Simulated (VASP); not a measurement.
Here is a VASP 6.6.1 calculation.

The input INCAR:

```
SYSTEM = ScCo
AGGAC = 0.0
ALGO = Normal
EDIFF = 1E-6
ENCUT = 520
GGA = BO
ISIF = 2
ISMEAR = 1
ISPIN = 2
LASPH = .True.
LCHARG = .False.
LMAXMIX = 4
LORBIT = 11
LREAL = .False.
LUSE_VDW = .True.
LWAVE = .False.
MAGMOM = 1.65 0
NBANDS = 21
NELM = 100
PARAM1 = 0.1833333333
PARAM2 = 0.22
PREC = Accurate
SIGMA = 0.2
```

File KPOINTS:

```
k-points
0
Gamma
  8 8 8
  0 0 0
```

Contents of POSCAR:

```
ScCo
3.145
    1.000000000000      0.000000000000      0.000000000000
    0.000000000000      1.000000000000      0.000000000000
    0.000000000000      0.000000000000      1.000000000000
Co Sc
1 1
Direct
    0.0235710000     -0.0011010000     -0.0130820000
    0.4981010000      0.5032960000      0.5051870000
```

Potentials or basis: VASP PAW PBE potentials, release 64 (Co, Sc_sv).

Run with:

```bash
$ cat potpaw_PBE.64/Co/POTCAR potpaw_PBE.64/Sc_sv/POTCAR > POTCAR
$ mpirun -np 1 vasp_std > vasp.out
```

(1) What does it give for the pressure?

(2) Estimate the site moments.

Results:

(1) -4.2 GPa.

(2) Co +0.43; Sc -0.12 μB.

Caveat: the PAW data sets were made with another functional, which shifts forces and pressure a little.

Timing: the optB88-vdW single point behind this (2 atoms in its input) took 3.5 min (wall time) on one MPI rank of Intel Xeon Platinum 8488C (Sapphire Rapids). The host was shared with other jobs.
